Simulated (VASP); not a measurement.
# ScZn (Pm-3m) in VASP: a series of runs

The runs below take ScZn through relaxation of the atoms, with PBEsol.

Program: VASP 6.6.1. These are calculated values, not measurements. Logs are shortened: lines on timing, memory, paths and dates and some standing lists are left out, and cuts for length are marked.

### Step 1. The cell of the first run

Symmetry: Pm-3m, No. 221, cubic system. The conventional cell has a = 2.567 Å, b = 2.567 Å, c = 2.567 Å, α = 90.00°, β = 90.00°, γ = 90.00°. Sc (site symmetry m-3m) has 8 Zn at 2.22 Å and 6 Sc at 2.57 Å within 2.9 Å. Zn (site symmetry m-3m) has 8 Sc at 2.22 Å and 6 Zn at 2.57 Å within 2.9 Å.

### Step 2. Relaxation of the atoms, PBEsol

File INCAR:

```
PREC = Accurate
ENCUT = 520
EDIFF = 1E-6
ISMEAR = -1
SIGMA = 0.05
LREAL = False
LASPH = True
NELM = 100
ALGO = Normal
ISIF = 2
LWAVE = False
LCHARG = False
GGA = PS
IBRION = 2
NSW = 50
EDIFFG = -0.01
```

File KPOINTS:

```
Automatic mesh
0
Gamma
  11 11 11
```

File POSCAR:

```
ScZn
1.0
    2.5671365985      0.0000000000      0.0000000000
    0.0000000000      2.5671365985      0.0000000000
    0.0000000000      0.0000000000      2.5671365985
Sc Zn
1 1
Direct
    0.0000000000      0.0000000000      0.0000000000
    0.5000000000      0.5000000000      0.5000000000
```

Potentials or basis: VASP PAW PBE potentials, release 64 (Sc_sv, Zn).

Launch:

```console
cat potpaw_PBE.64/Sc_sv/POTCAR potpaw_PBE.64/Zn/POTCAR > POTCAR
mpirun -np 1 vasp_std > vasp.out
```

OUTCAR:

```text
PREC = Accurate
   ENCUT = 520
   EDIFF = 1E-6
   ISMEAR = -1
   LREAL = False
   LASPH = True
   NELM = 100
   ISIF = 2
   GGA = PS
   IBRION = 2
   NSW = 50
   EDIFFG = -0.01

 ion  position               nearest neighbor table
   1  0.000  0.000  0.000-   2 2.22   2 2.22   2 2.22   2 2.22   2 2.22   2 2.22   2 2.22   2 2.22

   2  0.500  0.500  0.500-   1 2.22   1 2.22   1 2.22   1 2.22   1 2.22   1 2.22   1 2.22   1 2.22

  LATTYP: Found a simple cubic cell.
 ALAT       =     2.5671365985

  Lattice vectors:

 A1 = (   2.5671365985,   0.0000000000,   0.0000000000)
 A2 = (   0.0000000000,   2.5671365985,   0.0000000000)
 A3 = (   0.0000000000,   0.0000000000,   2.5671365985)

Analysis of symmetry for initial positions (statically):
=====================================================================
 Subroutine PRICEL returns:
 Original cell was already a primitive cell.

 Routine SETGRP: Setting up the symmetry group for a
 simple cubic supercell.

 Subroutine GETGRP returns: Found 48 space group operations
 (whereof 48 operations were pure point group operations)
 out of a pool of 48 trial point group operations.

The static configuration has the point symmetry O_h .

Analysis of symmetry for dynamics (positions and initial velocities):
=====================================================================
 Subroutine PRICEL returns:
 Original cell was already a primitive cell.

 Routine SETGRP: Setting up the symmetry group for a
 simple cubic supercell.

 Subroutine GETGRP returns: Found 48 space group operations
 (whereof 48 operations were pure point group operations)
 out of a pool of 48 trial point group operations.

The dynamic configuration has the point symmetry O_h .

 Subroutine INISYM returns: Found 48 space group operations
 (whereof 48 operations are pure point group operations),
 and found     1 'primitive' translations

----------------------------------------------------------------------------------------

                                     Primitive cell

  volume of cell :      16.9179

  direct lattice vectors                    reciprocal lattice vectors
     2.567136598  0.000000000  0.000000000     0.389539069  0.000000000  0.000000000
     0.000000000  2.567136598  0.000000000     0.000000000  0.389539069  0.000000000
     0.000000000  0.000000000  2.567136598     0.000000000  0.000000000  0.389539069

  length of vectors
     2.567136598  2.567136598  2.567136598     0.389539069  0.389539069  0.389539069

  position of ions in fractional coordinates (direct lattice)
     0.000000000  0.000000000  0.000000000
     0.500000000  0.500000000  0.500000000

  ion indices of the primitive-cell ions
   primitive index   ion index
                 1           1
                 2           2

----------------------------------------------------------------------------------------

 KPOINTS: Automatic mesh

Automatic generation of k-mesh.
 Grid dimensions read from file:
 generate k-points for:   11   11   11

 Generating k-lattice:

  Cartesian coordinates                     Fractional coordinates (reciprocal lattice)
     0.035412643  0.000000000  0.000000000     0.090909091  0.000000000  0.000000000
     0.000000000  0.035412643  0.000000000     0.000000000  0.090909091  0.000000000
     0.000000000  0.000000000  0.035412643     0.000000000  0.000000000  0.090909091

  Length of vectors
     0.035412643  0.035412643  0.035412643

  Shift w.r.t. Gamma in fractional coordinates (k-lattice)
     0.000000000  0.000000000  0.000000000

 Subroutine IBZKPT returns following result:
 ===========================================

 Found     56 irreducible k-points:

 Following reciprocal coordinates:
            Coordinates               Weight
  0.000000  0.000000  0.000000      1.000000
  0.090909  0.000000  0.000000      6.000000
  0.181818  0.000000  0.000000      6.000000
  0.272727  0.000000  0.000000      6.000000
  0.363636  0.000000  0.000000      6.000000
  0.454545  0.000000  0.000000      6.000000
[... 16 lines left out ...]
  0.181818  0.090909  0.090909     24.000000
  0.272727  0.090909  0.090909     24.000000
 [... further k-points ...]
   k-points           NKPTS =     56   k-points in BZ     NKDIM =     56   number of bands    NBANDS=     15
   number of dos      NEDOS =    301   number of ions     NIONS =      2
   total plane-waves  NPLWV =   8000
   dimension x,y,z NGX =    20 NGY =   20 NGZ =   20
   dimension x,y,z NGXF=    40 NGYF=   40 NGZF=   40
   ions per type =               1   1
   NGX,Y,Z   is equivalent  to a cutoff of  12.95, 12.95, 12.95 a.u.
   NGXF,Y,Z  is equivalent  to a cutoff of  25.90, 25.90, 25.90 a.u.
 SYSTEM =  unknown system
   PREC   = accura    normal or accurate (medium, high low for compatibility)
   ISTART =      0    job   : 0-new  1-cont  2-samecut
   ICHARG =      2    charge: 1-file 2-atom 10-const
   ISPIN  =      1    spin polarized calculation?
   LNONCOLLINEAR =      F non collinear calculations
   LSORBIT =      F    spin-orbit coupling
   LASPH  =      T    aspherical Exc in radial PAW
   ENCUT  =  520.0 eV  38.22 Ry    6.18 a.u.   4.77  4.77  4.77*2*pi/ulx,y,z
   NELM   =    100;   NELMIN=  2; NELMDL= -5     # of ELM steps
   EDIFF  = 0.1E-05   stopping-criterion for ELM
   LREAL  =      F    real-space projection
   EDIFFG = -.1E-01   stopping-criterion for IOM
   NSW    =     50    number of steps for IOM
   IBRION =      2    ionic relax: 0-MD 1-quasi-New 2-CG
   NFREE  =      1    steps in history (QN), initial steepest desc. (CG)
   ISIF   =      2    stress and relaxation
   ISYM   =      2    0-nonsym 1-usesym 2-fastsym
   POTIM  = 0.5000    time-step for ionic-motion
   TEBEG  =    0.0;   TEEND  =   0.0 temperature during run
   PSTRESS=    0.0 pullay stress
   NELECT =      23.0000    total number of electrons
   NUPDOWN=      -1.0000    fix difference up-down
   EMIN   =  10.00;   EMAX   =-10.00  energy-range for DOS
   EFERMI =   0.00;   METHOD = LEGACY
   ISMEAR =    -1;   SIGMA  =   0.05  broadening in eV -4-tet -1-fermi 0-gaus
   EFERMI_NEDOS =   21; number of points for ismear=-14 and -15
   IALGO  =     38    algorithm
   IMIX   =      4    mixing-type and parameters
     AMIX     =   0.40;   BMIX     =  1.00
     AMIX_MAG =   1.60;   BMIX_MAG =  1.00
  volume/ion in A,a.u.               =       8.46        57.08
  Fermi-wavevector in a.u.,A,eV,Ry     =   1.813573  3.427157 44.750220  3.289048
  Thomas-Fermi vector in A             =   2.871584
   LORBIT       =      0    0 simple, 1 ext, 2 COOP (PROOUT), +10 PAW based schemes
   GGA     = PS    functional components
   LHFCALC =     F    Hartree Fock is set to
   AEXX    =    0.0000 exact exchange contribution
   IVDW    =     0    specifies the selected vdW correction
   LEPSILON=     F    determine dielectric tensor
   LRPA    =     F    only Hartree local field effects (RPA)
 conjugate gradient relaxation of ions
 non-spin polarized calculation
  energy-cutoff  :      520.00
  volume of cell :       16.92
 maximum number of plane-waves:       466
 NGX is ok and might be reduce to    20
   NGX =  9   NGY =  9   NGZ =  9

 number of electron      22.9999973 magnetization

 Free energy of the ion-electron system (eV)
  ---------------------------------------------------
  ext. energy  EPLUGINS =         0.00000000
  ---------------------------------------------------
  free energy    TOTEN  =        -0.01738646 eV

  energy without entropy =       -0.00902096  energy(sigma->0) =       -0.01320371

 E-fermi :  10.4524     XC(G=0): -15.3662

 val. band max:       10.4280542824   @ k =   0.4545   0.4545   0.0909
 cond. band min:      10.5329019594   @ k =   0.2727   0.2727   0.1818
 fundamental gap:      0.1048476771
 Fermi energy:        10.4523876503

 k-point     1 :       0.0000    0.0000    0.0000
  band No.  band energies     occupation
      1     -37.4954      2.00000
      2     -15.3917      2.00000
      3     -15.3917      2.00000
      4     -15.3917      2.00000
      5      -0.5794      2.00000
      6      -0.5794      2.00000
      7       0.0925      2.00000
      8       1.2617      2.00000
      9       1.2617      2.00000
     10       1.2617      2.00000
     11      10.0046      1.99974
     12      10.0046      1.99974
     13      16.9249      0.00000
     14      16.9249      0.00000
     15      16.9249      0.00000

 k-point     2 :       0.0909    0.0000    0.0000
  band No.  band energies     occupation
      1     -37.4637      2.00000
      2     -15.6197      2.00000
      3     -15.3803      2.00000
      4     -15.3803      2.00000
      5      -0.5286      2.00000
      6      -0.4406      2.00000
      7       0.3913      2.00000
      8       1.2606      2.00000
      9       1.2606      2.00000
     10       1.2757      2.00000
     11       9.9749      1.99986
     12      10.1090      1.99792
     13      16.2198      0.00000
     14      16.2198      0.00000
     15      16.9089      0.00000

 k-point     3 :       0.1818    0.0000    0.0000
  band No.  band energies     occupation
      1     -37.3775      2.00000
      2     -16.1977      2.00000
      3     -15.3498      2.00000
      4     -15.3498      2.00000
      5      -0.3893      2.00000
      6      -0.0724      2.00000
      7       1.2019      2.00000
      8       1.2602      2.00000
      9       1.2602      2.00000
     10       1.3135      2.00000
     11       9.8912      1.99997
     12      10.2771      1.94175
     13      14.8722      0.00000
     14      14.8722      0.00000
     15      16.8656      0.00000

 k-point     4 :       0.2727    0.0000    0.0000
  band No.  band energies     occupation
      1     -37.2621      2.00000
      2     -16.8947      2.00000
      3     -15.3095      2.00000
      4     -15.3095      2.00000
      5      -0.1991      2.00000
      6       0.4070      2.00000
      7       1.2652      2.00000
      8       1.2652      2.00000
      9       1.3634      2.00000
     10       2.3525      2.00000
     11       9.7718      2.00000
     12      10.0551      1.99929
     13      13.5868      0.00000
     14      13.5868      0.00000
     15      16.8080      0.00000
[... 307 lines left out ...]
 k-point    22 :       0.0909    0.0909    0.0909
  band No.  band energies     occupation
      1     -37.4015      2.00000
      2     -15.6589      2.00000
      3     -15.5530      2.00000
      4     -15.5530      2.00000
      5      -0.3084      2.00000
      6      -0.3084      2.00000
      7       0.8313      2.00000
      8       1.2103      2.00000
      9       1.2103      2.00000
     10       1.4907      2.00000
     11      10.1538      1.99492
     12      10.1538      1.99492
     13      14.9945      0.00000
     14      15.9455      0.00000
     15      15.9455      0.00000

 k-point    23 :       0.1818    0.0909    0.0909
  band No.  band energies     occupation
      1     -37.3177      2.00000
      2     -16.1594      2.00000
      3     -15.5605      2.00000
      4     -15.5190      2.00000
      5      -0.1997      2.00000
      6       0.0403      2.00000
      7       1.0183      2.00000
      8       1.2120      2.00000
      9       1.2549      2.00000
     10       1.9824      2.00000
     11      10.1339      1.99658
     12      10.3762      1.64228
     13      14.0185      0.00000
     14      14.5223      0.00000
     15      16.0320      0.00000

 k-point    24 :       0.2727    0.0909    0.0909
  band No.  band energies     occupation
      1     -37.2055      2.00000
      2     -16.8320      2.00000
      3     -15.4978      2.00000
      4     -15.4742      2.00000
      5      -0.0532      2.00000
      6       0.4871      2.00000
      7       0.9932      2.00000
      8       1.2205      2.00000
      9       1.3289      2.00000
     10       2.9653      2.00000
     11      10.0849      1.99872
     12      10.1107      1.99785
     13      13.1688      0.00000
     14      13.3786      0.00000
     15      16.1412      0.00000

 [... further k-points ...]

------------------------ aborting loop because EDIFF is reached ----------------------------------------

  FORCE on cell =-STRESS in cart. coord.  units (eV):
  Direction    XX          YY          ZZ          XY          YZ          ZX
  --------------------------------------------------------------------------------------
  -------------------------------------------------------------------------------------
  Total       29.3126505     29.3126505     29.3126505      0.0000000      0.0000000      0.0000000
  in kB     2775.9953720   2775.9953720   2775.9953720      0.0000000      0.0000000      0.0000000
  external PRESSURE =    2775.9953720 kB  Pullay stress =       0.0000000 kB

 VOLUME and BASIS-vectors are now :
 -----------------------------------------------------------------------------
  energy-cutoff  :      520.00
  volume of cell :       16.92
      direct lattice vectors                 reciprocal lattice vectors
     2.567136598  0.000000000  0.000000000     0.389539069  0.000000000  0.000000000
     0.000000000  2.567136598  0.000000000     0.000000000  0.389539069  0.000000000
     0.000000000  0.000000000  2.567136598     0.000000000  0.000000000  0.389539069

 POSITION                                       TOTAL-FORCE (eV/Angst)
 -----------------------------------------------------------------------------------
      0.00000      0.00000      0.00000         0.000000      0.000000      0.000000
      1.28357      1.28357      1.28357         0.000000      0.000000      0.000000
 -----------------------------------------------------------------------------------
    total drift:                               -0.000000      0.000000     -0.000000

  FREE ENERGIE OF THE ION-ELECTRON SYSTEM (eV)
  ---------------------------------------------------
  free  energy   TOTEN  =        -0.0173864606 eV

  energy  without entropy=       -0.0090209600  energy(sigma->0) =       -0.01320371

 reached required accuracy - stopping structural energy minimisation
```

Wall time 12 s (1 thread of Intel Xeon Platinum 8259CL at 2.50GHz (Skylake/Cascade Lake), shared host); peak memory 0.13 GiB.

Results:

```
Free energy             : -0.0174 eV
Pressure after relaxing : 277.6 GPa
Band gap on the k mesh  : zero (an odd number of electrons rules out a gap without spin polarisation)
```

Final structure:
```cif
data_structure
_symmetry_space_group_name_H-M 'P 1'
_symmetry_Int_Tables_number 1
_cell_length_a 2.5671
_cell_length_b 2.5671
_cell_length_c 2.5671
_cell_angle_alpha 90.000
_cell_angle_beta 90.000
_cell_angle_gamma 90.000
_cell_volume 16.92
loop_
_atom_site_label
_atom_site_type_symbol
_atom_site_fract_x
_atom_site_fract_y
_atom_site_fract_z
_atom_site_occupancy
Sc1 Sc 0.00000 0.00000 0.00000 1
Zn1 Zn 0.50000 0.50000 0.50000 1
```

Caveat: the relaxation stopped at its first step, so nothing moved; the PAW data sets were made with another functional, which shifts forces and pressure a little.

### Step 3. Relaxation of the atoms, PBEsol

This run uses another cell than the first one, of 14.10 Å³/atom.

File INCAR:

```
SYSTEM = ScZn
ALGO = Normal ; EDIFF = 1E-7
EDIFFG = -0.01 ; ENCUT = 520
GGA = PS ; IBRION = 2
ISIF = 2 ; ISMEAR = -1
LASPH = .True. ; LCHARG = .False.
LREAL = .False. ; LWAVE = .False.
NELM = 100 ; NSW = 50
PREC = Accurate ; SIGMA = 0.05
```

File KPOINTS:

```
k-points
0
Gamma
  11 11 11
  0 0 0
```

File POSCAR:

```
ScZn
1.0
    3.0436769930      0.0000000000      0.0000000000
    0.0000000000      3.0436769930      0.0000000000
    0.0000000000      0.0000000000      3.0436769930
Sc Zn
1 1
Direct
    0.0000000000      0.0000000000      0.0000000000
    0.5000000000      0.5000000000      0.5000000000
```

Potentials or basis: VASP PAW PBE potentials, release 64 (Sc_sv, Zn).

Launch:

```console
cat potpaw_PBE.64/Sc_sv/POTCAR potpaw_PBE.64/Zn/POTCAR > POTCAR
mpirun -np 1 vasp_std > vasp.out
```

OUTCAR:

```text
SYSTEM = ScZn
   EDIFF = 1E-7
   EDIFFG = -0.01
   ENCUT = 520
   GGA = PS
   IBRION = 2
   ISIF = 2
   ISMEAR = -1
   LASPH = .True.
   LREAL = .False.
   NELM = 100
   NSW = 50
   PREC = Accurate

 ion  position               nearest neighbor table
   1  0.000  0.000  0.000-   2 2.64   2 2.64   2 2.64   2 2.64   2 2.64   2 2.64   2 2.64   2 2.64

   2  0.500  0.500  0.500-   1 2.64   1 2.64   1 2.64   1 2.64   1 2.64   1 2.64   1 2.64   1 2.64

  LATTYP: Found a simple cubic cell.
 ALAT       =     3.0436769930
[... 624 lines left out ...]

  FORCE on cell =-STRESS in cart. coord.  units (eV):
  Direction    XX          YY          ZZ          XY          YZ          ZX
  --------------------------------------------------------------------------------------
  -------------------------------------------------------------------------------------
  Total        6.0238338      6.0238338      6.0238338      0.0000000     -0.0000000      0.0000000
  in kB      342.2850113    342.2850113    342.2850113      0.0000000     -0.0000000      0.0000000
  external PRESSURE =     342.2850113 kB  Pullay stress =       0.0000000 kB

 VOLUME and BASIS-vectors are now :
 -----------------------------------------------------------------------------
  energy-cutoff  :      520.00
  volume of cell :       28.20
      direct lattice vectors                 reciprocal lattice vectors
     3.043676993  0.000000000  0.000000000     0.328549975  0.000000000  0.000000000
     0.000000000  3.043676993  0.000000000     0.000000000  0.328549975  0.000000000
     0.000000000  0.000000000  3.043676993     0.000000000  0.000000000  0.328549975

 POSITION                                       TOTAL-FORCE (eV/Angst)
 -----------------------------------------------------------------------------------
      0.00000      0.00000      0.00000         0.000000      0.000000      0.000000
      1.52184      1.52184      1.52184         0.000000      0.000000      0.000000
 -----------------------------------------------------------------------------------
    total drift:                                0.000000      0.000000     -0.000000

  FREE ENERGIE OF THE ION-ELECTRON SYSTEM (eV)
  ---------------------------------------------------
  free  energy   TOTEN  =        -8.2868333432 eV

  energy  without entropy=       -8.2692034672  energy(sigma->0) =       -8.27801841

 reached required accuracy - stopping structural energy minimisation
```

Wall time 14 s (1 thread of Intel Xeon Platinum 8259CL at 2.50GHz (Skylake/Cascade Lake), shared host); peak memory 0.15 GiB.

What came out:

| Item | Value |
| --- | --- |
| Free energy | -8.2868 eV |
| Pressure after relaxing | 34.2 GPa |
| Band gap on the k mesh | zero (an odd number of electrons rules out a gap without spin polarisation) |

Final structure:
```
CELL_PARAMETERS angstrom
3.04368 0.00000 0.00000
0.00000 3.04368 0.00000
0.00000 0.00000 3.04368
ATOMIC_POSITIONS crystal
Sc 0.00000 0.00000 0.00000
Zn 0.50000 0.50000 0.50000
```

Levels at points of the mesh, in eV from the Fermi level:
```
           k point  band 8  band 9  band 10  band 11  band 12  band 13  band 14  band 15
(0.00, 0.00, 0.00)   -7.34   -7.34    -7.34     0.00     0.00     4.04     4.04     4.04
```

Caveat: the relaxation stopped at its first step, so nothing moved; the PAW data sets were made with another functional, which shifts forces and pressure a little.

(Continued in part 2 of 2.)

The gap in the log of VASP goes by the Fermi energy; the results here count the filled bands.